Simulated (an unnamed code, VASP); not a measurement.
# Cross-check of Si54N71F (F_N) between VASP and the unnamed code

Aim: how closely do two programs agree when they are given the same cell, functional and k mesh? The cell is taken from a series of runs on this material, whose earlier steps may have relaxed, scaled, displaced or heated it; both programs get it as it stands.

Calculated with the unnamed code; plane waves, with VASP 6.6.1 beside it; PBEsol.

## Step 1: Starting point

The cell holds 126 atoms: 54 Si, 71 N and 1 F. Its edges and angles: a = 13.206 Å, b = 13.206 Å, c = 8.731 Å, α = 90.0°, β = 90.0°, γ = 120.0°. It derives from Si3N4 (Si3N4 (P6_3/m)). Nearest the centre at fractional (0.576, 0.453, 0.583): F126 at 1.35 Å, Si53 at 1.52 Å, Si32 at 1.62 Å, Si35 at 1.75 Å, N92 at 2.65 Å, N107 at 2.74 Å, N80 at 2.81 Å, N122 at 2.82 Å. The cell carries charge −1.

## Step 2: unnamed code: single point, PBEsol

The unnamed code runs on its PAW soft_1 files.

A single point takes one fixed geometry, so differences don't come from the geometry; what else differs is listed under the comparison.

input.yaml

```yaml
crystal:
  checkpoint: "../qm1_M1.relax.run"
  host: checkpoint
total_charge: -1
basis:
  ecutwfc: 420
  xc_grid: 2
hamiltonian:
  xc: pbesol
  pseudopotentials: { kind: paw, paw: { folder: soft_1 }, xc_functional: pbe }
kpoints:
  mp_grid: { grid: [2, 2, 2], shift: [0.5, 0.5, 0.5] }
magnetization:
  spin_polarized: true
  initial_magnetization: 1
  spin_locking: { lock_magnetization: hard }
scf:
  occupations: { method: fermi_dirac, width: 0.01 }
  max_iter: 100
output:
  forces: true
  eigenvalues: true
  charged_corrections:
    epsilon: [4.29, 4.29, 4.37]
    static_epsilon: [8.29, 8.29, 8.25]
    defect_position: [0.576408, 0.453208, 0.583333]
  eigenstates: { localisation: true }
  populations: true
  efg: {}
checkpoint:
  read: "../qm1_M1.relax.run"
  write: "../qm1_M1.point.run"
  compress: false
  write_wavefunctions: false
  write_every: 100000
```

Launch:

```
dft run input.yaml --threads 8 --pin off --max-ram 22609MiB --backend cpu --events-out ev --progress --plain --runs-dir out
```

Numbers of over 12 decimals in the logs are rounded to 6 here.

Output:

```text
crystal.checkpoint: the structure is that of <dir>, a `relax` run, at its step 24: its result, under pbesol at a charge of -1 e; 126 atoms read, 0 with a starting moment; crystal.structure_sha256 for this input is
Engine: dft, aarch64-unknown-linux-gnu
Pseudopotentials: kind: paw
Pseudopotential: Si, paw, valence charge 4, recommended cutoff 420 eV (normal), soft_1/Si.paw
Pseudopotential: N, paw, valence charge 5, recommended cutoff 420 eV (normal), soft_1/N.paw
Pseudopotential: F, paw, valence charge 7, recommended cutoff 420 eV (normal), soft_1/F.paw
Functional definition: PBEsol
  exchange = pbesol_x
  correlation = pbesol_c
Crystal: 126 atoms, lattice volume = 1318.628 Å³
Basis set: ecut = 420 eV, 25805 PW (Γ), exchange–correlation on 180×180×120 points (8 copies of the dense FFT grid, shifted against one another)
Bands: 416, of which v1, the nominal top of the filled ones, is band 290 counted from 1 (289 counted from 0)
Symmetry: 1 space group operations
Space group: P1 (ITA 1), of the structure as read, at distance tolerance 1.1e-4 Å
Magnetic group: BNS 1.1 (UNI 1), of the structure as read, at distance tolerance 1.1e-4 Å
k-points: 4 of 8 (time reversal used)
Non-local potential: Si, projectors of the file, l = 0: 2, l = 1: 2, l = 2: 1
Non-local potential: N, projectors of the file, l = 0: 2, l = 1: 2, l = 2: 1
Non-local potential: F, projectors of the file, l = 0: 2, l = 1: 2, l = 2: 1
PAW form: soft (Blöchl's): semilocal exchange-correlation on the pseudo side does not see the compensation charge
PAW frozen core: Si, regenerated for the run's functional, and the local potential with it (the file was generated under x = pbe(κ = 0.804, μ = 0.219515), c = pbe(β = 0.066725))
PAW frozen core: N, regenerated for the run's functional, and the local potential with it (the file was generated under x = pbe(κ = 0.804, μ = 0.219515), c = pbe(β = 0.066725))
PAW frozen core: F, regenerated for the run's functional, and the local potential with it (the file was generated under x = pbe(κ = 0.804, μ = 0.219515), c = pbe(β = 0.066725))
PAW one-centre angular grid: Si, 110 points (default); XC on 64 Gauss nodes
PAW one-centre angular grid: N, 110 points (default); XC on 64 Gauss nodes
PAW one-centre angular grid: F, 110 points (default); XC on 64 Gauss nodes
Initial density: read from a saved state, or passed on in memory by an earlier SCF of this step, an earlier step, the calling program or the single point that the run made first
Stability of the state it starts from, as read at its close in the collinear treatment: not read negative (Ritz values of 1 − χ₀K, real part plus size of imaginary part, from 1.1 to 1.4, by its mixing steps under no symmetry); read among states of the locked total moment alone; its run was given moments
Starting moments: Σ|m| = 1 μB on 126 of 126 sites; this step starts from the density that it was given
Initial wavefunctions: pseudopotential atomic-orbital guess — the wavefunctions supplied were not used: k-point sampling differs
Functional: x = pbesol(κ = 0.804, μ = 0.123457), c = pbesol(β = 0.046)
iter 1 solved again at ethr=1.42e-7 eV; its pass at ethr=3.10e-3 eV (dr2=8.23e-4 eV) is discarded
SCF iter   1: F=—  HF=-61370.432107 eV  |F-HF|=—  |Δ(HF+E_count)|=         —  Δρ=1.78e-5 (↑1.78e-5 ↓1.64e-5)  dr2=8.06e-6  dr2_m=7.18e-7  M=1.000 μB ∫|m|=1.061 μB  β_m=0.30  ethr=1.42e-7  ⟨swp⟩=8.1  Hψ=29757  notcnv=0
preconditioner: auto → Resta (q_TF=auto, 2.379 Å⁻¹)  ε∞=4.0  [insulator: Δε(μ)=1.995 eV  Ē_g=14.115 eV  σ=0.010 eV  W_gap=1.00  n_scr=282 (ndim 8)  ℏωp=24.6 eV  f_vac=0.034  D(μ)=0.00/eV (n_scr^D=0)  ε∞_Penn≈4.0]
spin=Collinear: Resta preconditioning applied to the charge; magnetization (m = ρ↑ − ρ↓) channel mixes plain (no charge-response kernel on spin).
SCF iter   2: F=—  HF=-61370.431607 eV  |F-HF|=—  |Δ(HF+E_count)|=   5.00e-4  Δρ=1.22e-5 (↑1.22e-5 ↓1.12e-5)  dr2=3.21e-6  dr2_m=4.11e-7  M=1.000 μB ∫|m|=1.061 μB  β_m=0.55  ethr=1.39e-9  ⟨swp⟩=2.5  Hψ=5623  notcnv=0
SCF iter   3: F=—  HF=-61370.431608 eV  |F-HF|=—  |Δ(HF+E_count)|=   4.99e-7  Δρ=2.88e-6 (↑2.88e-6 ↓2.58e-6)  dr2=2.08e-7  dr2_m=3.57e-8  M=1.000 μB ∫|m|=1.061 μB  β_m=0.60  ethr=5.54e-10  ⟨swp⟩=3.0  Hψ=5901  notcnv=0
SCF iter   4: F=—  HF=-61370.431608 eV  |F-HF|=—  |Δ(HF+E_count)|=   7.69e-8  Δρ=7.00e-7 (↑7.00e-7 ↓6.81e-7)  dr2=2.14e-8  dr2_m=1.77e-9  M=1.000 μB ∫|m|=1.061 μB  β_m=0.80  ethr=1.73e-11  ⟨swp⟩=9.8  Hψ=12812  notcnv=0
SCF iter   5: F=-61370.431608 eV  HF=-61370.431608 eV  |F-HF|=1.34e-9  |Δ(HF+E_count)|=   1.77e-8  Δρ=2.58e-7 (↑2.46e-7 ↓2.58e-7)  dr2=3.46e-9  dr2_m=3.32e-11  M=1.000 μB ∫|m|=1.061 μB  ethr=3.70e-12  ⟨swp⟩=3.0  Hψ=7416  notcnv=0
SCF 1 converged in 5 iterations: F = -61370.431608 eV  dr2 = 3.46e-9
  greatest PAW one-centre occupation: 0.936 electrons in one spin orbital (limit 2), on the F atom at site 82 (counted from 0), in its partial waves of l = 0
SCF converged after 5 iterations
[...]
k-point 3 ↓: bands = [... 286 lower, 7.9355, 8.0052, 8.2749, 10.9552, 12.3169, 12.6462, 12.7154, 12.8309, ... 122 higher]
--- Löwdin populations: 126 sites ---
  site symbol       q [e]    m [muB]
     0     Si      2.6493     0.0001
     1     Si      2.6564     0.0002
     2     Si      2.6491     0.0000
     3     Si      2.6496     0.0001
     4     Si      2.6503     0.0002
     5     Si      2.6486     0.0007
     6     Si      2.6488     0.0001
     7     Si      2.6523     0.0004
     8     Si      2.6517     0.0005
     9     Si      2.6545     0.0001
    10     Si      2.6490     0.0004
    11     Si      2.6458     0.0135
    12     Si      2.6492     0.0009
    13     Si      2.6614     0.0010
    14     Si      2.6478     0.0000
    15     Si      2.6489     0.0001
    16     Si      2.6551     0.0054
    17     Si      2.6488     0.0001
    18      N      5.9165     0.0062
    19      N      5.9063    -0.0001
    20      N      5.9144     0.0000
    21      N      5.9164     0.0002
    22      N      5.9139     0.0000
    23      N      5.9123     0.0006
[...]
118      N      5.9065     0.0018
   119      N      5.9071     0.0012
   120      N      5.9080    -0.0001
   121      N      5.9057    -0.0000
   122      N      5.8896     0.0171
   123      N      5.9065     0.0001
   124      N      5.8961     0.0330
   125      N      5.9049    -0.0000
  spilling = 0.014142 (of n_electrons = 579.000000)
```

Elapsed: 4.6 min, on 8 threads of Arm Neoverse V2, shared host; peak memory 16 GiB.

## Step 3: VASP: single point, PBEsol

The same cell, functional, mesh and smearing now go to VASP, with its own data sets.

Lines of VASP's logs that name or quote its potential files are left out.

INCAR

```
SYSTEM = Si54N71F
PREC = Accurate
ENCUT = 520
EDIFF = 1E-06
NELM = 200
ISMEAR = -1
SIGMA = 0.01
LREAL = Auto
ALGO = Normal
GGA = PS
NELECT = 579
NBANDS = 384
ISPIN = 2
MAGMOM = 0 0 0 0 0 0 0 0 0 0 0 0.01 0 0 0 0 0 0 0 0 -0 0 0 0 0 0 0 0 0 0 0 0.05 0 0 0.06 0 0 0 0 0 0 -0 0 0 0 0 0 0 0 0 0 0 0.01 0 0 -0 0 0 0 0 0 0 -0 0 -0 0 0 0 0 -0 0 0 0 0 0 0 0 0 -0 0.01 0 -0 -0 0.02 0 -0 0 -0 -0 -0 0 -0 0 -0 0 -0 0 0 0.04 0 0 0 0 0 0 0 0.01 0 0 -0 -0 0 -0 0 0.03 -0 0 0 0 -0 0 0.01 0 0.02 -0 0.03
LORBIT = 11
LWAVE = .FALSE.
LCHARG = .FALSE.
ISIF = 2
ISYM = 0
NUPDOWN = 1
LASPH = .TRUE.
GGA_COMPAT = .FALSE.
KPAR = 4
```

POSCAR

```
Si54N71F
1.0
   11.4366858822      6.6029736727      0.0000000000
  -11.4366858822      6.6029736727      0.0000000000
    0.0000000000      0.0000000000      8.7307673276
Si N F
54 71 1
Direct
    0.0203556373      0.8071828112      0.2502230672
    0.3510545958      0.4762731131      0.2507720299
[... 9 atom lines left out ...]
    0.8644262076      0.5476257825      0.2464732900
[... 1 atom line left out ...]
    0.4619684524      0.3213398717      0.2596243578
[... 2 atom lines left out ...]
    0.6526222003      0.5267441320      0.0790736827
[... 2 atom lines left out ...]
    0.3483908054      0.4744081464      0.5827219437
    0.6857687603      0.1395633214      0.5866355458
[... 1 atom line left out ...]
    0.5442752684      0.6874832467      0.4156949447
[... 2 atom lines left out ...]
    0.4749543041      0.1258877448      0.4245580200
    0.8056483625      0.7865649646      0.4159788246
    0.1939666532      0.2135452800      0.5877856091
[... 1 atom line left out ...]
    0.8624178717      0.5471306748      0.5825440249
[... 1 atom line left out ...]
    0.4604366828      0.3257471229      0.6034967581
[... 2 atom lines left out ...]
    0.6544750953      0.5308256899      0.4206214455
[... 2 atom lines left out ...]
    0.3529016085      0.4731691842      0.9167984223
[... 2 atom lines left out ...]
    0.5472363628      0.6843599688      0.7489690887
[... 2 atom lines left out ...]
    0.4717512961      0.1187404019      0.7566175536
    0.8018932562      0.7794908222      0.7489989420
[... 2 atom lines left out ...]
    0.8622724042      0.5468787615      0.9133652138
[... 1 atom line left out ...]
    0.4557623177      0.3145079318      0.9246720806
[... 2 atom lines left out ...]
    0.6398118184      0.5099638226      0.7310992939
[... 2 atom lines left out ...]
    0.3378401349      0.3382038610      0.2566972708
[... 3 atom lines left out ...]
    0.6676834798      0.6658823491      0.0808960088
[... 7 atom lines left out ...]
    0.4555760324      0.2433323132      0.0933701889
[... 6 atom lines left out ...]
    0.7936172873      0.5483483741      0.0802352748
[... 1 atom line left out ...]
    0.5905600397      0.4544693492      0.2454734662
[... 1 atom line left out ...]
    0.0024647087      0.6678558338      0.5835285954
    0.3305585674      0.3345337038      0.5944936597
[... 3 atom lines left out ...]
    0.6651954854      0.6678142141      0.4122489518
    0.2083157469      0.4534802621      0.5836543105
    0.5466510293      0.1226219907      0.5901119567
    0.8789999564      0.7876989421      0.5825550637
[... 1 atom line left out ...]
    0.4101459682      0.5584690819      0.4156584057
    0.7561741301      0.2135145824      0.4196996469
[... 1 atom line left out ...]
    0.4658599110      0.2527762684      0.4317087075
[... 1 atom line left out ...]
    0.2096718085      0.0902392068      0.5857508800
    0.5461729357      0.7587780840      0.5842655835
    0.8784185167      0.4235501682      0.5833106566
[... 2 atom lines left out ...]
    0.7943803789      0.5475344944      0.4133271381
[... 3 atom lines left out ...]
    0.3344953094      0.3340541688      0.9227959146
[... 3 atom lines left out ...]
    0.6624232339      0.6578189558      0.7456831600
[... 4 atom lines left out ...]
    0.4209784538      0.5475258040      0.7489231435
[... 2 atom lines left out ...]
    0.4490559763      0.2360350262      0.7610461190
[... 6 atom lines left out ...]
    0.7876631663      0.5407975498      0.7479300008
[... 1 atom line left out ...]
    0.5806348533      0.4505684460      0.9177160561
[... 1 atom line left out ...]
    0.5059309019      0.4562680783      0.4740133586
```

KPOINTS

```
Points of the shifted mesh
8
Reciprocal
 0.2500000000  0.2500000000  0.2500000000 1
 0.2500000000  0.2500000000  0.7500000000 1
 0.2500000000  0.7500000000  0.2500000000 1
 0.2500000000  0.7500000000  0.7500000000 1
 0.7500000000  0.2500000000  0.2500000000 1
 0.7500000000  0.2500000000  0.7500000000 1
 0.7500000000  0.7500000000  0.2500000000 1
 0.7500000000  0.7500000000  0.7500000000 1
```

PAW data sets: Si, N and F (PBE family, release 64).

Launch:

```
mpirun -np 16 vasp_std
```

Output:

```text
[banner, memory and clock lines left out]
running   16 mpi-ranks, on    1 nodes
[...]
|                                                                             |
|           W    W    AA    RRRRR   N    N  II  N    N   GGGG   !!!           |
|           W    W   A  A   R    R  NN   N  II  NN   N  G    G  !!!           |
|           W    W  A    A  R    R  N N  N  II  N N  N  G       !!!           |
|           W WW W  AAAAAA  RRRRR   N  N N  II  N  N N  G  GGG   !            |
|           WW  WW  A    A  R   R   N   NN  II  N   NN  G    G                |
|           W    W  A    A  R    R  N    N  II  N    N   GGGG   !!!           |
|                                                                             |
|     For optimal performance we recommend to set                             |
|       NCORE = 2 up to number-of-cores-per-socket                            |
|     NCORE specifies how many cores store one orbital (NPAR=cpu/NCORE).      |
|     This setting can greatly improve the performance of VASP for DFT.       |
[...]
DAV:   5    -0.120686324727E+04   -0.15008E+00   -0.14983E+00 15024   0.195E+00BRMIX: very serious problems
 the old and the new charge density differ
 old charge density:   578.00000 new  579.00000
BRMIX: very serious problems
 the old and the new charge density differ
 old charge density:   578.00000 new  579.00000
BRMIX: very serious problems
 the old and the new charge density differ
 old charge density:   578.00000 new  579.00000
BRMIX: very serious problems
 the old and the new charge density differ
 old charge density:   578.00000 new  579.00000
    0.862E+01
DAV:   6    -0.106818032388E+04    0.13868E+03   -0.51966E+02 14232   0.311E+01    0.392E+01
DAV:   7    -0.106630692292E+04    0.18734E+01   -0.26724E+01 15240   0.749E+00    0.183E+01
DAV:   8    -0.106536444609E+04    0.94248E+00   -0.19560E+00 14936   0.273E+00    0.652E+00
DAV:   9    -0.106523545426E+04    0.12899E+00   -0.38161E-01 14904   0.112E+00    0.167E+00
[...]
DAV:  17    -0.106525042869E+04   -0.96854E-05   -0.22245E-05 14616   0.879E-03    0.477E-03
DAV:  18    -0.106525042975E+04   -0.10601E-05   -0.16250E-06 10104   0.247E-03    0.299E-03
DAV:  19    -0.106525042982E+04   -0.73749E-07   -0.79304E-07  9752   0.137E-03
   1 F= -.10652504E+04 E0= -.10652504E+04  d E =-.298163E-11  mag=     1.0000
```

Parts of OUTCAR (step 3):

```text
 magnetization (x)
# of ion       s       p       d       tot
------------------------------------------
    1        0.000  -0.000   0.000  -0.000
    2        0.000   0.000   0.000   0.000
    3        0.000   0.000   0.000   0.000
    4        0.000   0.000   0.000   0.000
    5        0.000   0.000   0.000   0.000
    6        0.000   0.000   0.000   0.001
[...]
124        0.005   0.013   0.000   0.018
  125       -0.000  -0.000   0.000  -0.000
  126        0.000   0.027   0.000   0.028
--------------------------------------------------
tot          0.125   0.337   0.000   0.462
```

The run ends at a pressure of 2.05 GPa, with forces up to 0.088 eV/Å.

## Step 4: Side by side

Known differences besides the potentials themselves: VASP starts from the moments at which the unnamed code ended; the cutoff is 420 eV in the unnamed code and 520 eV in VASP (PREC = Accurate, projectors in real space); the unnamed code makes its cores anew for this functional, VASP keeps those of its PBE data sets; site moments are counted in spheres of each program's own size. Total energies have different zeros and are not compared.

The two programs side by side:

```csv
quantity,unnamed code,VASP,difference
"total moment, fixed by the input (μB)",1.00,1.00,0.00
moment on Si35 (μB),0.06,0.13,-0.07
moment on Si32 (μB),0.05,0.09,-0.05
```

The largest component of a force difference here is 66 meV/Å. The cell carries a charge of -1 e against a uniform background, so its pressure also hangs on how the neutralising background is counted, and in a defect's cell a gap may be the spacing between its levels.

## Step 5: Summary of results

- difference in moment on Si35 (single point, PBEsol): -0.067 μB
- r.m.s. force difference (single point, PBEsol): 6.7 meV/Å

**Reading.** The r.m.s. force difference is 6.7 meV/Å (single point, PBEsol), within the 12 meV/Å picked in this series as the mark of a large difference. Such differences can come from data sets, numerical settings and the points named under the comparisons, not from the functional's error against experiment.

[Lines on the potential files, build, host, timing and source positions are cut from VASP's logs without a mark.]

[Logs are printed without paths, hosts, clocks, repeated set-up lines and the standing remarks that a program may print on its own settings, such as how far it seeks lower states.]

[Hosts, paths, dates, database ids (printed as entryN), source tags and the programs' standing remarks are cut or masked in the printed files.]

[VASP runs that did not converge can be left out without a line of their own.]
